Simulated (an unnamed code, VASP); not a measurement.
# HfS2: VASP beside the unnamed code, part 2 of 2

Aim: how closely do two programs agree when they are given the same cell, functional and k mesh?

VASP 6.6.1 and the unnamed code.

So far: The structure; the unnamed code: band structure, PBE0.

### Step 3. VASP: band structure, PBE0

Level of this step: PBE0; plane waves and PAW (Hf_pv, S) (VASP).

The same cell, functional, mesh and smearing now go to VASP, with its own data sets and cutoff.

Lines of VASP's logs that name or quote its potential files are left out.

INCAR

```
SYSTEM = HfS2
PREC = Accurate
ENCUT = 350
EDIFF = 1E-06
NELM = 100
ISMEAR = 0
SIGMA = 0.03
LREAL = .FALSE.
ALGO = Normal
LHFCALC = .TRUE.
AEXX = 0.25
GGA = PE
LASPH = .TRUE.
NBANDS = 17
PRECFOCK = Fast
HFRCUT = -1
LORBIT = 11
LWAVE = .FALSE.
LCHARG = .FALSE.
KPAR = 4
```

POSCAR

```
HfS2
1.0
    3.6349998516      0.0000000000      0.0000000000
   -1.8174999258      3.1480022142      0.0000000000
    0.0000000000      0.0000000000      5.8370000000
Hf S
1 2
Direct
    0.0000000000      0.0000000000      0.0000000000
    0.3333333333      0.6666666667      0.2360479500
    0.6666666667      0.3333333333      0.7639520500
```

KPOINTS

```
Automatic mesh
0
Gamma
5 5 3
0 0 0
```

KPOINTS_OPT

```
Line mode
10
Line-mode
Reciprocal
  0.00000000   0.00000000   0.00000000 GAMMA
  0.50000000   0.00000000   0.00000000 M

  0.50000000   0.00000000   0.00000000 M
  0.33333333   0.33333333   0.00000000 K

  0.33333333   0.33333333   0.00000000 K
  0.00000000   0.00000000   0.00000000 GAMMA

  0.00000000   0.00000000   0.00000000 GAMMA
  0.00000000   0.00000000   0.50000000 A

  0.00000000   0.00000000   0.50000000 A
  0.50000000   0.00000000   0.50000000 L

  0.50000000   0.00000000   0.50000000 L
  0.33333333   0.33333333   0.50000000 H

  0.33333333   0.33333333   0.50000000 H
  0.00000000   0.00000000   0.50000000 A

  0.50000000   0.00000000   0.50000000 L
  0.50000000   0.00000000   0.00000000 M

  0.33333333   0.33333333   0.00000000 K
  0.33333333   0.33333333   0.50000000 H
```

PAW data sets: Hf_pv and S (PBE family, release 64).

On the command line:

```
$ mpirun -np 4 vasp_std
```

Numbers of over 12 decimals in the logs are rounded to 6 here.

The program printed:

```text
[banner, memory and clock lines left out]
running    4 mpi-ranks, on    1 nodes
 distrk:  each k-point on    1 cores,    4 groups
 distr:  one band on    1 cores,    1 groups

 POSCAR found type information on POSCAR HfS
 POSCAR found :  2 types and       3 ions
 LDA part: xc-table for (Slater+PW92), standard interpolation
 found WAVECAR, reading the header
 POSCAR, INCAR and KPOINTS ok, starting setup
 FFT: planning ... GRIDC
 FFT: planning ... GRID_SOFT
 FFT: planning ... GRID
 HFRCUT set to (new)   10.614526
 reading WAVECAR
 the WAVECAR file was read successfully
 initial charge from wavefunction
 entering main loop
       N       E                     dE             d eps       ncg     rms          rms(c)
DAV:   1    -0.289809195918E+02   -0.28981E+02   -0.16158E+00   424   0.772E+00    0.351E+00
DAV:   2    -0.289787774490E+02    0.21421E-02   -0.82286E-02   443   0.192E+00    0.305E+00
DAV:   3    -0.289708699575E+02    0.79075E-02   -0.39490E-02   422   0.112E+00    0.274E+00
DAV:   4    -0.289719832324E+02   -0.11133E-02   -0.70014E-03   520   0.439E-01    0.198E+00
DAV:   5    -0.289714499434E+02    0.53329E-03   -0.58594E-04   514   0.160E-01    0.115E+00
DAV:   6    -0.289713396255E+02    0.11032E-03   -0.55491E-04   495   0.129E-01    0.592E-01
DAV:   7    -0.289713378885E+02    0.17370E-05   -0.74572E-05   546   0.528E-02    0.315E-01
DAV:   8    -0.289713268752E+02    0.11013E-04   -0.78026E-06   514   0.214E-02    0.187E-01
DAV:   9    -0.289713249704E+02    0.19048E-05   -0.63274E-06   529   0.163E-02    0.113E-01
DAV:  10    -0.289713247481E+02    0.22234E-06   -0.10880E-06   308   0.769E-03
   1 F= -.28971325E+02 E0= -.28971325E+02  d E =-.109010E-14
 Start KPOINTS_OPT (optional k-point list driver)
k-point batch [1-12\90]
       N       E                     dE             ncg
DAV:   1    -0.131966629517E+04   -0.53097E+04      408
DAV:   2    -0.263887266963E+04   -0.13192E+04      527
DAV:   3    -0.275463760652E+04   -0.11576E+03      521
DAV:   4    -0.275751796333E+04   -0.28804E+01      537
DAV:   5    -0.275758559947E+04   -0.67636E-01      539
DAV:   6    -0.275758758447E+04   -0.19850E-02      524
DAV:   7    -0.275758764942E+04   -0.64958E-04      519
DAV:   8    -0.275758765185E+04   -0.24235E-05      447
DAV:   9    -0.275758765198E+04   -0.13149E-06      408
[...]
k-point batch [85-90\90]
       N       E                     dE             ncg
DAV:   1     0.337076243471E+04   -0.47272E+04      204
DAV:   2     0.270910943923E+04   -0.66165E+03      258
DAV:   3     0.266097913076E+04   -0.48130E+02      278
DAV:   4     0.266008713870E+04   -0.89199E+00      263
DAV:   5     0.266007495169E+04   -0.12187E-01      261
DAV:   6     0.266007468459E+04   -0.26710E-03      259
DAV:   7     0.266007467766E+04   -0.69276E-05      258
DAV:   8     0.266007467745E+04   -0.21171E-06      210
```

Parts of OUTCAR (step 3):

```text
ion  position               nearest neighbor table
   1  0.000  0.000  0.000-   2 2.51   3 2.51   2 2.51   3 2.51   3 2.51   2 2.51
   2  0.333  0.667  0.236-   1 2.51   1 2.51   1 2.51
   3  0.667  0.333  0.764-   1 2.51   1 2.51   1 2.51

  LATTYP: Found a hexagonal cell.
 ALAT       =     3.6349998516
 C/A-ratio  =     1.6057772320

 Subroutine GETGRP returns: Found 12 space group operations
 (whereof 12 operations were pure point group operations)

The static configuration has the point symmetry D_3d.

 Found     12 irreducible k-points:

   k-points           NKPTS =     12   k-points in BZ     NKDIM =     75   number of bands    NBANDS=     17

   dimension x,y,z NGX =    24 NGY =   24 NGZ =   36
   dimension x,y,z NGXF=    48 NGYF=   48 NGZF=   72

   ENCUT  =  350.0 eV  25.72 Ry    5.07 a.u.   5.54  5.54  8.90*2*pi/ulx,y,z

   NELECT =      22.0000    total number of electrons

 k-points in reciprocal lattice and weights: Automatic mesh
   0.00000000  0.00000000  0.00000000       0.013
   0.20000000  0.00000000  0.00000000       0.080
   0.40000000  0.00000000  0.00000000       0.080
   0.20000000  0.20000000  0.00000000       0.080
   0.40000000  0.20000000  0.00000000       0.080
   0.00000000  0.00000000  0.33333333       0.027
   0.20000000  0.00000000  0.33333333       0.080
   0.00000000  0.20000000  0.33333333       0.080
   0.40000000  0.00000000  0.33333333       0.080
   0.00000000  0.40000000  0.33333333       0.080
   0.20000000  0.20000000  0.33333333       0.160
   0.40000000  0.20000000  0.33333333       0.160

  exchange ACFDT corr.  =         0.00000000  see jH, gK, PRB 81, 115126

 average (electrostatic) potential at core
       1 -34.4935       2 -83.1211       3 -83.1211

 E-fermi :   2.5453

 k-point     1 :       0.0000    0.0000    0.0000
  band No.  band energies     occupation
    ...
      7      -1.0697      2.00000
      8      -1.0697      2.00000
      9       2.2241      2.00000
     10       2.2241      2.00000
     11       2.3922      2.00000
     12       5.9086      0.00000
     13       5.9086      0.00000
     14       6.9180      0.00000
     15       9.8212      0.00000
     16       9.8731      0.00000
    ...

 k-point     2 :       0.2000    0.0000    0.0000
  band No.  band energies     occupation
    ...
      7      -1.4040      2.00000
      8      -0.8094      2.00000
      9       0.0320      2.00000
     10       1.3767      2.00000
     11       2.2451      2.00000
     12       5.7833      0.00000
     13       7.0029      0.00000
     14       7.5105      0.00000
     15       9.3379      0.00000
     16       9.8384      0.00000
    ...

 k-point     3 :       0.4000    0.0000    0.0000
  band No.  band energies     occupation
    ...
      7      -1.1134      2.00000
      8      -0.7426      2.00000
      9      -0.5887      2.00000
     10       0.7567      2.00000
     11       0.7746      2.00000
     12       5.3066      0.00000
     13       8.0192      0.00000
     14       8.2136      0.00000
     15      10.2272      0.00000
     16      10.7383      0.00000
    ...

  energy-cutoff  :      350.00
  volume of cell :       66.79
      direct lattice vectors                 reciprocal lattice vectors
     3.634999852  0.000000000  0.000000000     0.275103175  0.158830892  0.000000000
    -1.817499926  3.148002214  0.000000000     0.000000000  0.317661784  0.000000000
     0.000000000  0.000000000  5.837000000     0.000000000  0.000000000  0.171320884

 POSITION                                       TOTAL-FORCE (eV/Angst)
 -----------------------------------------------------------------------------------
      0.00000      0.00000      0.00000         0.000000      0.000000      0.000000
     -0.00000      2.09867      1.37781        -0.000000      0.000000      0.566119
      1.81750      1.04933      4.45919         0.000000      0.000000     -0.566119
 -----------------------------------------------------------------------------------
    total drift:                               -0.000000      0.000000     -0.000000

  FREE ENERGIE OF THE ION-ELECTRON SYSTEM (eV)
  ---------------------------------------------------
  free  energy   TOTEN  =       -28.9713247481 eV

  energy  without entropy=      -28.9713247481  energy(sigma->0) =      -28.97132475

 total charge
# of ion       s       p       d       tot
------------------------------------------
    1        0.324   6.594   1.400   8.319
    2        1.332   2.481   0.000   3.814
    3        1.332   2.481   0.000   3.814
--------------------------------------------------
tot          2.989  11.557   1.400  15.946

[... 3 further parts left out ...]
```

Harder data sets than Hf_pv exist (the GW ones), and pressures, volumes and forces can shift noticeably with them.

### Step 4. Side by side

Known differences besides the PAW data sets themselves: exact exchange at q = 0 is treated differently, which shows on coarse meshes; VASP keeps PBE cores, the unnamed code makes them for the functional; the data sets hold 38 valence electrons in the unnamed code (default PAW (the set named soft_2) files) and 22 in VASP; the cutoff is 420 eV in the unnamed code and 350 eV in VASP; VASP takes a coarser grid for exact exchange (PRECFOCK = Fast). Total energies have different zeros and are not compared.

Compared:

```csv
quantity,unnamed code,VASP,difference
gap over the path points (eV),2.684,2.666,+0.019
```

Forces (eV/Å; atoms numbered as in POSCAR):

```csv
atom,"unnamed code x, y, z","VASP x, y, z"
Hf1,"0.000, 0.000, 0.000","0.000, 0.000, 0.000"
S2,"0.000, 0.000, 0.712","0.000, 0.000, 0.566"
S3,"0.000, 0.000, -0.712","0.000, 0.000, -0.566"
```

Levels at points of the path, from each program's valence-band top (eV; 4 filled, then empty):

```csv
k (reciprocal lattice),unnamed code,VASP
0.000 0.000 0.000,-3.52 -0.20 -0.20 -0.05 3.50 3.50 4.51,-3.51 -0.21 -0.21 -0.04 3.47 3.47 4.48
0.111 0.000 0.000,-3.42 -1.11 -0.56 0.00 3.54 3.95 4.72,-3.41 -1.11 -0.56 0.00 3.52 3.91 4.69
0.444 0.000 0.000,-3.03 -2.95 -1.99 -1.68 2.84 5.75 5.75,-3.02 -2.95 -1.99 -1.68 2.82 5.70 5.71
0.389 0.222 0.000,-3.47 -2.63 -2.50 -1.92 3.97 5.35 5.54,-3.45 -2.63 -2.50 -1.91 3.94 5.32 5.51
0.185 0.185 0.000,-3.71 -2.98 -2.15 -0.81 3.87 4.62 5.98,-3.70 -2.97 -2.14 -0.81 3.84 4.59 5.93
0.000 0.000 0.111,-3.51 -0.25 -0.22 -0.22 3.49 3.49 4.56,-3.50 -0.25 -0.23 -0.23 3.47 3.47 4.53
0.000 0.000 0.500,-3.48 -1.96 -0.33 -0.33 3.45 3.45 4.74,-3.47 -1.95 -0.34 -0.34 3.43 3.43 4.71
0.444 0.000 0.500,-3.18 -2.58 -1.46 -1.08 2.71 5.74 5.76,-3.17 -2.58 -1.46 -1.08 2.69 5.69 5.72
0.500 0.000 0.500,-3.19 -2.65 -1.45 -1.05 2.68 5.77 5.78,-3.17 -2.65 -1.45 -1.05 2.67 5.72 5.72
0.389 0.222 0.500,-3.45 -2.77 -2.14 -1.65 3.89 5.29 5.57,-3.44 -2.75 -2.15 -1.65 3.86 5.26 5.53
```

The forces differ by 69 meV/Å r.m.s., which is 25.7 % of the r.m.s. force of 0.27 eV/Å (both taken over all components). Among the levels compared (up to four filled and three empty ones at each point), filled levels agree within 16 meV and empty ones within 54 meV.

### Step 5. Looking for the cause

The difference is large enough to ask for its cause, so further runs change the set-up of one program at a time, as the table lists.

```csv
run,r.m.s. force difference (% of the r.m.s. force)
as above,26
"cores kept as stored, as VASP does",25
The unnamed code's larger PAW set (cutoff 620 eV),27
norm-conserving potentials (cutoff 789 eV),32
```

Wall times of the further runs, in the table's order: the unnamed code 37 s, the unnamed code 2.4 min and the unnamed code 40 s, on 4 threads of Arm Neoverse V2, shared host.

### Step 6. Summary of results

```json
{"r.m.s. force difference (band structure, PBE0)": "26 % of the r.m.s. force"}
```

The r.m.s. force difference is 26 % of the r.m.s. force (band structure, PBE0), beyond the 3 % picked in this series as the mark of a large difference. For band structure, PBE0: no further run halves the r.m.s. force difference; only the unnamed code's side was varied, and the unnamed code's runs with other potentials lie closer to each other than to VASP, which for this quantity points to VASP's side; this was not tested here. How closely two codes agree says nothing of how well the functional describes the real material.

[Lines on the potential files, build, host, timing and source positions are cut from VASP's logs without a mark.]

[Logs are printed without paths, hosts, clocks, repeated set-up lines and the standing remarks that a program may print on its own settings, such as how far it seeks lower states.]

[Hosts, paths, dates, database ids (printed as entryN), source tags and the programs' standing remarks are cut or masked in the printed files.]
